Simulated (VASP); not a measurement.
# Sn2Pt (Fm-3m) in VASP: relaxation of the atoms with r2SCAN

Aim: the relaxation of the atoms of Sn2Pt with r2SCAN.

Everything below comes from runs of VASP 6.6.1. Logs are shortened: lines on timing, memory, paths and dates and some standing lists are left out, and cuts for length are marked.

## Step 1: The cell of the first run

It takes space group Fm-3m (No. 225, cubic). The conventional cell has a = 6.607 Å, b = 6.607 Å, c = 6.607 Å, α = 90.00°, β = 90.00°, γ = 90.00°. Within 3.8 Å of Sn (site symmetry -43m) lie 4 Pt at 2.86 Å and 6 Sn at 3.30 Å. Within 3.8 Å of Pt (site symmetry m-3m) lie 8 Sn at 2.86 Å.

## Step 2: Relaxation of the atoms, r2SCAN

POSCAR reads:

```
Sn2Pt
1.0
    0.0000000000      3.3035044200      3.3035044200
    3.3035044200      0.0000000000      3.3035044200
    3.3035044200      3.3035044200      0.0000000000
Sn Pt
2 1
Direct
    0.2500000000      0.2500000000      0.2500000000
    0.7500000000      0.7500000000      0.7500000000
    0.0000000000      0.0000000000      0.0000000000
```

INCAR.step1 reads:

```
SYSTEM = Sn2Pt
ALGO = Normal ; EDIFF = 1E-4
ENCUT = 520 ; GGA = PE
ISMEAR = -1 ; LASPH = .TRUE.
LCHARG = .FALSE. ; LREAL = .FALSE.
LWAVE = .TRUE. ; NELM = 60
PREC = Accurate ; SIGMA = 0.1
```

INCAR.step2 reads:

```
SYSTEM = Sn2Pt
ALGO = Normal ; EDIFF = 1E-6
EDIFFG = -0.01 ; ENCUT = 520
IBRION = 2 ; ISIF = 2
ISMEAR = -1 ; ISTART = 1
LASPH = .TRUE. ; LCHARG = .FALSE.
LMIXTAU = .TRUE. ; LREAL = .FALSE.
LWAVE = .FALSE. ; METAGGA = R2SCAN
NELM = 60 ; NSW = 50
PREC = Accurate ; SIGMA = 0.1
```

KPOINTS reads:

```
k-points
0
G
  9 9 9
  0 0 0
```

Potentials or basis: VASP PAW PBE potentials, release 64 (Sn_d, Pt).

The run is started by

```console
$ cat potpaw_PBE.64/Sn_d/POTCAR potpaw_PBE.64/Pt/POTCAR > POTCAR
$ cp INCAR.step1 INCAR
$ mpirun -np 1 vasp_std > vasp.out
$ cp INCAR.step2 INCAR
$ mpirun -np 1 vasp_std > vasp.out
```

OUTCAR:

```text
SYSTEM = Sn2Pt
   EDIFF = 1E-6
   EDIFFG = -0.01
   ENCUT = 520
   IBRION = 2
   ISIF = 2
   ISMEAR = -1
   ISTART = 1
   LASPH = .TRUE.
   LREAL = .FALSE.
   METAGGA = R2SCAN
   NELM = 60
   NSW = 50
   PREC = Accurate

 ion  position               nearest neighbor table
   1  0.250  0.250  0.250-   3 2.86   3 2.86   3 2.86   3 2.86   2 3.30   2 3.30   2 3.30   2 3.30
                             2 3.30   2 3.30
   2  0.750  0.750  0.750-   3 2.86   3 2.86   3 2.86   3 2.86   1 3.30   1 3.30   1 3.30   1 3.30
                             1 3.30   1 3.30
   3  0.000  0.000  0.000-   2 2.86   2 2.86   2 2.86   1 2.86   2 2.86   1 2.86   1 2.86   1 2.86

  LATTYP: Found a face centered cubic cell.
 ALAT       =     6.6070088400

  Lattice vectors:

 A1 = (   0.0000000000,   3.3035044200,   3.3035044200)
 A2 = (   3.3035044200,   0.0000000000,   3.3035044200)
 A3 = (   3.3035044200,   3.3035044200,   0.0000000000)

Analysis of symmetry for initial positions (statically):
=====================================================================
 Subroutine PRICEL returns:
 Original cell was already a primitive cell.

 Routine SETGRP: Setting up the symmetry group for a
 face centered cubic supercell.

 Subroutine GETGRP returns: Found 48 space group operations
 (whereof 48 operations were pure point group operations)
 out of a pool of 48 trial point group operations.

The static configuration has the point symmetry O_h .

Analysis of symmetry for dynamics (positions and initial velocities):
=====================================================================
 Subroutine PRICEL returns:
 Original cell was already a primitive cell.

 Routine SETGRP: Setting up the symmetry group for a
 face centered cubic supercell.

 Subroutine GETGRP returns: Found 48 space group operations
 (whereof 48 operations were pure point group operations)
 out of a pool of 48 trial point group operations.

The dynamic configuration has the point symmetry O_h .

 Subroutine INISYM returns: Found 48 space group operations
 (whereof 48 operations are pure point group operations),
 and found     1 'primitive' translations

----------------------------------------------------------------------------------------

                                     Primitive cell

  volume of cell :      72.1032

  direct lattice vectors                    reciprocal lattice vectors
     0.000000000  3.303504420  3.303504420    -0.151354421  0.151354421  0.151354421
     3.303504420  0.000000000  3.303504420     0.151354421 -0.151354421  0.151354421
     3.303504420  3.303504420  0.000000000     0.151354421  0.151354421 -0.151354421

  length of vectors
     4.671860754  4.671860754  4.671860754     0.262153548  0.262153548  0.262153548

  position of ions in fractional coordinates (direct lattice)
     0.250000000  0.250000000  0.250000000
     0.750000000  0.750000000  0.750000000
     0.000000000  0.000000000  0.000000000

  ion indices of the primitive-cell ions
   primitive index   ion index
                 1           1
                 2           2
                 3           3

----------------------------------------------------------------------------------------

 KPOINTS: k-points

Automatic generation of k-mesh.
 Grid dimensions read from file:
 generate k-points for:    9    9    9

 Generating k-lattice:

  Cartesian coordinates                     Fractional coordinates (reciprocal lattice)
    -0.016817158  0.016817158  0.016817158     0.111111111  0.000000000  0.000000000
     0.016817158 -0.016817158  0.016817158     0.000000000  0.111111111  0.000000000
     0.016817158  0.016817158 -0.016817158     0.000000000  0.000000000  0.111111111

  Length of vectors
     0.029128172  0.029128172  0.029128172

  Shift w.r.t. Gamma in fractional coordinates (k-lattice)
     0.000000000  0.000000000  0.000000000

 Subroutine IBZKPT returns following result:
 ===========================================

 Found     35 irreducible k-points:

 Following reciprocal coordinates:
            Coordinates               Weight
  0.000000  0.000000  0.000000      1.000000
  0.111111  0.000000  0.000000      8.000000
  0.222222  0.000000  0.000000      8.000000
  0.333333  0.000000  0.000000      8.000000
  0.444444  0.000000  0.000000      8.000000
  0.111111  0.111111  0.000000      6.000000
[... 16 lines left out ...]
 -0.333333  0.333333  0.000000     12.000000
  0.444444  0.444444  0.000000      6.000000
 [... further k-points ...]
   k-points           NKPTS =     35   k-points in BZ     NKDIM =     35   number of bands    NBANDS=     23
   number of dos      NEDOS =    301   number of ions     NIONS =      3
   total plane-waves  NPLWV =  46656
   dimension x,y,z NGX =    36 NGY =   36 NGZ =   36
   dimension x,y,z NGXF=    72 NGYF=   72 NGZF=   72
   ions per type =               2   1
   NGX,Y,Z   is equivalent  to a cutoff of  12.81, 12.81, 12.81 a.u.
   NGXF,Y,Z  is equivalent  to a cutoff of  25.62, 25.62, 25.62 a.u.
 SYSTEM =  Sn2Pt
   PREC   = accura    normal or accurate (medium, high low for compatibility)
   ISTART =      1    job   : 0-new  1-cont  2-samecut
   ICHARG =      0    charge: 1-file 2-atom 10-const
   ISPIN  =      1    spin polarized calculation?
   LNONCOLLINEAR =      F non collinear calculations
   LSORBIT =      F    spin-orbit coupling
   LASPH  =      T    aspherical Exc in radial PAW
   ENCUT  =  520.0 eV  38.22 Ry    6.18 a.u.   8.69  8.69  8.69*2*pi/ulx,y,z
   NELM   =     60;   NELMIN=  2; NELMDL=  0     # of ELM steps
   EDIFF  = 0.1E-05   stopping-criterion for ELM
   LREAL  =      F    real-space projection
   EDIFFG = -.1E-01   stopping-criterion for IOM
   NSW    =     50    number of steps for IOM
   IBRION =      2    ionic relax: 0-MD 1-quasi-New 2-CG
   NFREE  =      1    steps in history (QN), initial steepest desc. (CG)
   ISIF   =      2    stress and relaxation
   ISYM   =      2    0-nonsym 1-usesym 2-fastsym
   POTIM  = 0.5000    time-step for ionic-motion
   TEBEG  =    0.0;   TEEND  =   0.0 temperature during run
   PSTRESS=    0.0 pullay stress
   NELECT =      38.0000    total number of electrons
   NUPDOWN=      -1.0000    fix difference up-down
   EMIN   =  10.00;   EMAX   =-10.00  energy-range for DOS
   EFERMI =   0.00;   METHOD = LEGACY
   ISMEAR =    -1;   SIGMA  =   0.10  broadening in eV -4-tet -1-fermi 0-gaus
   EFERMI_NEDOS =   21; number of points for ismear=-14 and -15
   IALGO  =     38    algorithm
   IMIX   =      4    mixing-type and parameters
     AMIX     =   0.40;   BMIX     =  1.00
     AMIX_MAG =   1.60;   BMIX_MAG =  1.00
  volume/ion in A,a.u.               =      24.03       162.19
  Fermi-wavevector in a.u.,A,eV,Ry     =   1.322364  2.498906 23.791794  1.748648
  Thomas-Fermi vector in A             =   2.452051
   LORBIT       =      0    0 simple, 1 ext, 2 COOP (PROOUT), +10 PAW based schemes
   METAGGA = R2SCAN    functional components
   LHFCALC =     F    Hartree Fock is set to
   AEXX    =    0.0000 exact exchange contribution
   IVDW    =     0    specifies the selected vdW correction
   LEPSILON=     F    determine dielectric tensor
   LRPA    =     F    only Hartree local field effects (RPA)
 conjugate gradient relaxation of ions
 non-spin polarized calculation
  energy-cutoff  :      520.00
  volume of cell :       72.10
 maximum number of plane-waves:      1964
   NGX = 17   NGY = 17   NGZ = 17

 number of electron      37.9999991 magnetization

 Free energy of the ion-electron system (eV)
  ---------------------------------------------------
  ext. energy  EPLUGINS =         0.00000000
  ---------------------------------------------------
  free energy    TOTEN  =      -102.26475385 eV

  energy without entropy =     -102.22552666  energy(sigma->0) =     -102.24514025

 E-fermi :   8.3192     XC(G=0): -11.6074

 val. band max:        8.3084634952   @ k =  -0.4444   0.4444   0.1111
 cond. band min:       8.3283246932   @ k =   0.3333   0.0000   0.0000
 fundamental gap:      0.0198611980
 Fermi energy:         8.3192401449

 k-point     1 :       0.0000    0.0000    0.0000
  band No.  band energies     occupation
      1     -14.1797      2.00000
      2     -14.1797      2.00000
      3     -14.0964      2.00000
      4     -14.0963      2.00000
      5     -14.0963      2.00000
      6     -13.9782      2.00000
[... 15 lines left out ...]
     22      11.0612      0.00000
     23      11.0612      0.00000

 k-point     2 :       0.1111    0.0000    0.0000
  band No.  band energies     occupation
      1     -14.1708      2.00000
      2     -14.1708      2.00000
      3     -14.0946      2.00000
      4     -14.0926      2.00000
      5     -14.0926      2.00000
      6     -13.9815      2.00000
[... 15 lines left out ...]
     22      11.4064      0.00000
     23      11.4064      0.00000

 k-point     3 :       0.2222    0.0000    0.0000
  band No.  band energies     occupation
      1     -14.1451      2.00000
      2     -14.1451      2.00000
      3     -14.0880      2.00000
      4     -14.0818      2.00000
      5     -14.0818      2.00000
      6     -13.9911      2.00000
[... 15 lines left out ...]
     22      11.3739      0.00000
     23      11.3739      0.00000

 k-point     4 :       0.3333    0.0000    0.0000
  band No.  band energies     occupation
      1     -14.1059      2.00000
      2     -14.1059      2.00000
      3     -14.0745      2.00000
      4     -14.0654      2.00000
      5     -14.0654      2.00000
      6     -14.0061      2.00000
[... 15 lines left out ...]
     22      11.2202      0.00000
     23      11.2202      0.00000

 k-point     5 :       0.4444    0.0000    0.0000
  band No.  band energies     occupation
      1     -14.0580      2.00000
      2     -14.0580      2.00000
      3     -14.0559      2.00000
      4     -14.0455      2.00000
      5     -14.0455      2.00000
      6     -14.0250      2.00000
[... 15 lines left out ...]
     22      11.1267      0.00000
     23      11.1267      0.00000

 k-point     6 :       0.1111    0.1111    0.0000
  band No.  band energies     occupation
      1     -14.1781      2.00000
      2     -14.1582      2.00000
      3     -14.0990      2.00000
      4     -14.0891      2.00000
      5     -14.0891      2.00000
      6     -13.9844      2.00000
[... 15 lines left out ...]
     22      11.9427      0.00000
     23      12.1188      0.00000

 k-point     7 :       0.2222    0.1111    0.0000
  band No.  band energies     occupation
      1     -14.1678      2.00000
      2     -14.1304      2.00000
      3     -14.0982      2.00000
      4     -14.0796      2.00000
      5     -14.0790      2.00000
      6     -13.9932      2.00000
[... 353 lines left out ...]
     22      13.7257      0.00000
     23      14.0913      0.00000

 k-point    21 :       0.4444    0.3333    0.0000
  band No.  band energies     occupation
      1     -14.1594      2.00000
      2     -14.1113      2.00000
      3     -14.0601      2.00000
      4     -14.0396      2.00000
      5     -14.0392      2.00000
      6     -14.0277      2.00000
[... 15 lines left out ...]
     22      13.9130      0.00000
     23      14.1226      0.00000

 k-point    22 :      -0.4444    0.3333    0.0000
  band No.  band energies     occupation
      1     -14.1348      2.00000
      2     -14.0991      2.00000
      3     -14.0849      2.00000
      4     -14.0412      2.00000
      5     -14.0371      2.00000
      6     -14.0292      2.00000
[... 15 lines left out ...]
     22      13.1471      0.00000
     23      13.4742      0.00000

 k-point    23 :      -0.3333    0.3333    0.0000
  band No.  band energies     occupation
      1     -14.1032      2.00000
      2     -14.0982      2.00000
      3     -14.0791      2.00000
      4     -14.0547      2.00000
      5     -14.0476      2.00000
      6     -14.0198      2.00000
[... 15 lines left out ...]
     22      12.6652      0.00000
     23      12.9977      0.00000

 k-point    24 :       0.4444    0.4444    0.0000
  band No.  band energies     occupation
      1     -14.1663      2.00000
      2     -14.1181      2.00000
      3     -14.0746      2.00000
      4     -14.0359      2.00000
      5     -14.0359      2.00000
      6     -14.0291      2.00000
[... 15 lines left out ...]
     22      15.1624      0.00000
     23      15.1624      0.00000

 [... further k-points ...]

------------------------ aborting loop because EDIFF is reached ----------------------------------------

  FORCE on cell =-STRESS in cart. coord.  units (eV):
  Direction    XX          YY          ZZ          XY          YZ          ZX
  --------------------------------------------------------------------------------------
  -------------------------------------------------------------------------------------
  Total       -2.3209809     -2.3209809     -2.3209809      0.0000000      0.0000000     -0.0000000
  in kB      -51.5736045    -51.5736045    -51.5736045      0.0000000      0.0000000     -0.0000000
  external PRESSURE =     -51.5736045 kB  Pullay stress =       0.0000000 kB

 VOLUME and BASIS-vectors are now :
 -----------------------------------------------------------------------------
  energy-cutoff  :      520.00
  volume of cell :       72.10
      direct lattice vectors                 reciprocal lattice vectors
     0.000000000  3.303504420  3.303504420    -0.151354421  0.151354421  0.151354421
     3.303504420  0.000000000  3.303504420     0.151354421 -0.151354421  0.151354421
     3.303504420  3.303504420  0.000000000     0.151354421  0.151354421 -0.151354421

 POSITION                                       TOTAL-FORCE (eV/Angst)
 -----------------------------------------------------------------------------------
      1.65175      1.65175      1.65175         0.000000      0.000000      0.000000
      4.95526      4.95526      4.95526        -0.000000     -0.000000      0.000000
      0.00000      0.00000      0.00000         0.000000     -0.000000     -0.000000
 -----------------------------------------------------------------------------------
    total drift:                                0.000000      0.000000      0.000000

  FREE ENERGIE OF THE ION-ELECTRON SYSTEM (eV)
  ---------------------------------------------------
  free  energy   TOTEN  =      -102.2647538467 eV

  energy  without entropy=     -102.2255266604  energy(sigma->0) =     -102.24514025

 reached required accuracy - stopping structural energy minimisation
```

Run time: 92 s. Hardware: 1 thread of Intel Xeon 6975P-C (Granite Rapids), shared host; peak memory 0.25 GiB.

What came out:

```
Free energy             : -102.2648 eV
Pressure after relaxing : -5.2 GPa
Band gap on the k mesh  : zero (bands 19 and 20 overlap by 3.30 eV)
```

Final structure:
```xyz
3
Lattice="0.0000 3.3035 3.3035 3.3035 0.0000 3.3035 3.3035 3.3035 0.0000" Properties=species:S:1:pos:R:3 pbc="T T T"
Sn    1.6518    1.6518    1.6518
Sn    4.9553    4.9553    4.9553
Pt    0.0000    0.0000    0.0000
```

Caveat: the relaxation stopped at its first step, so nothing moved; the PAW data sets were made with another functional, which shifts forces and pressure a little; spin-orbit coupling is left out, which moves the levels of the heavy elements.
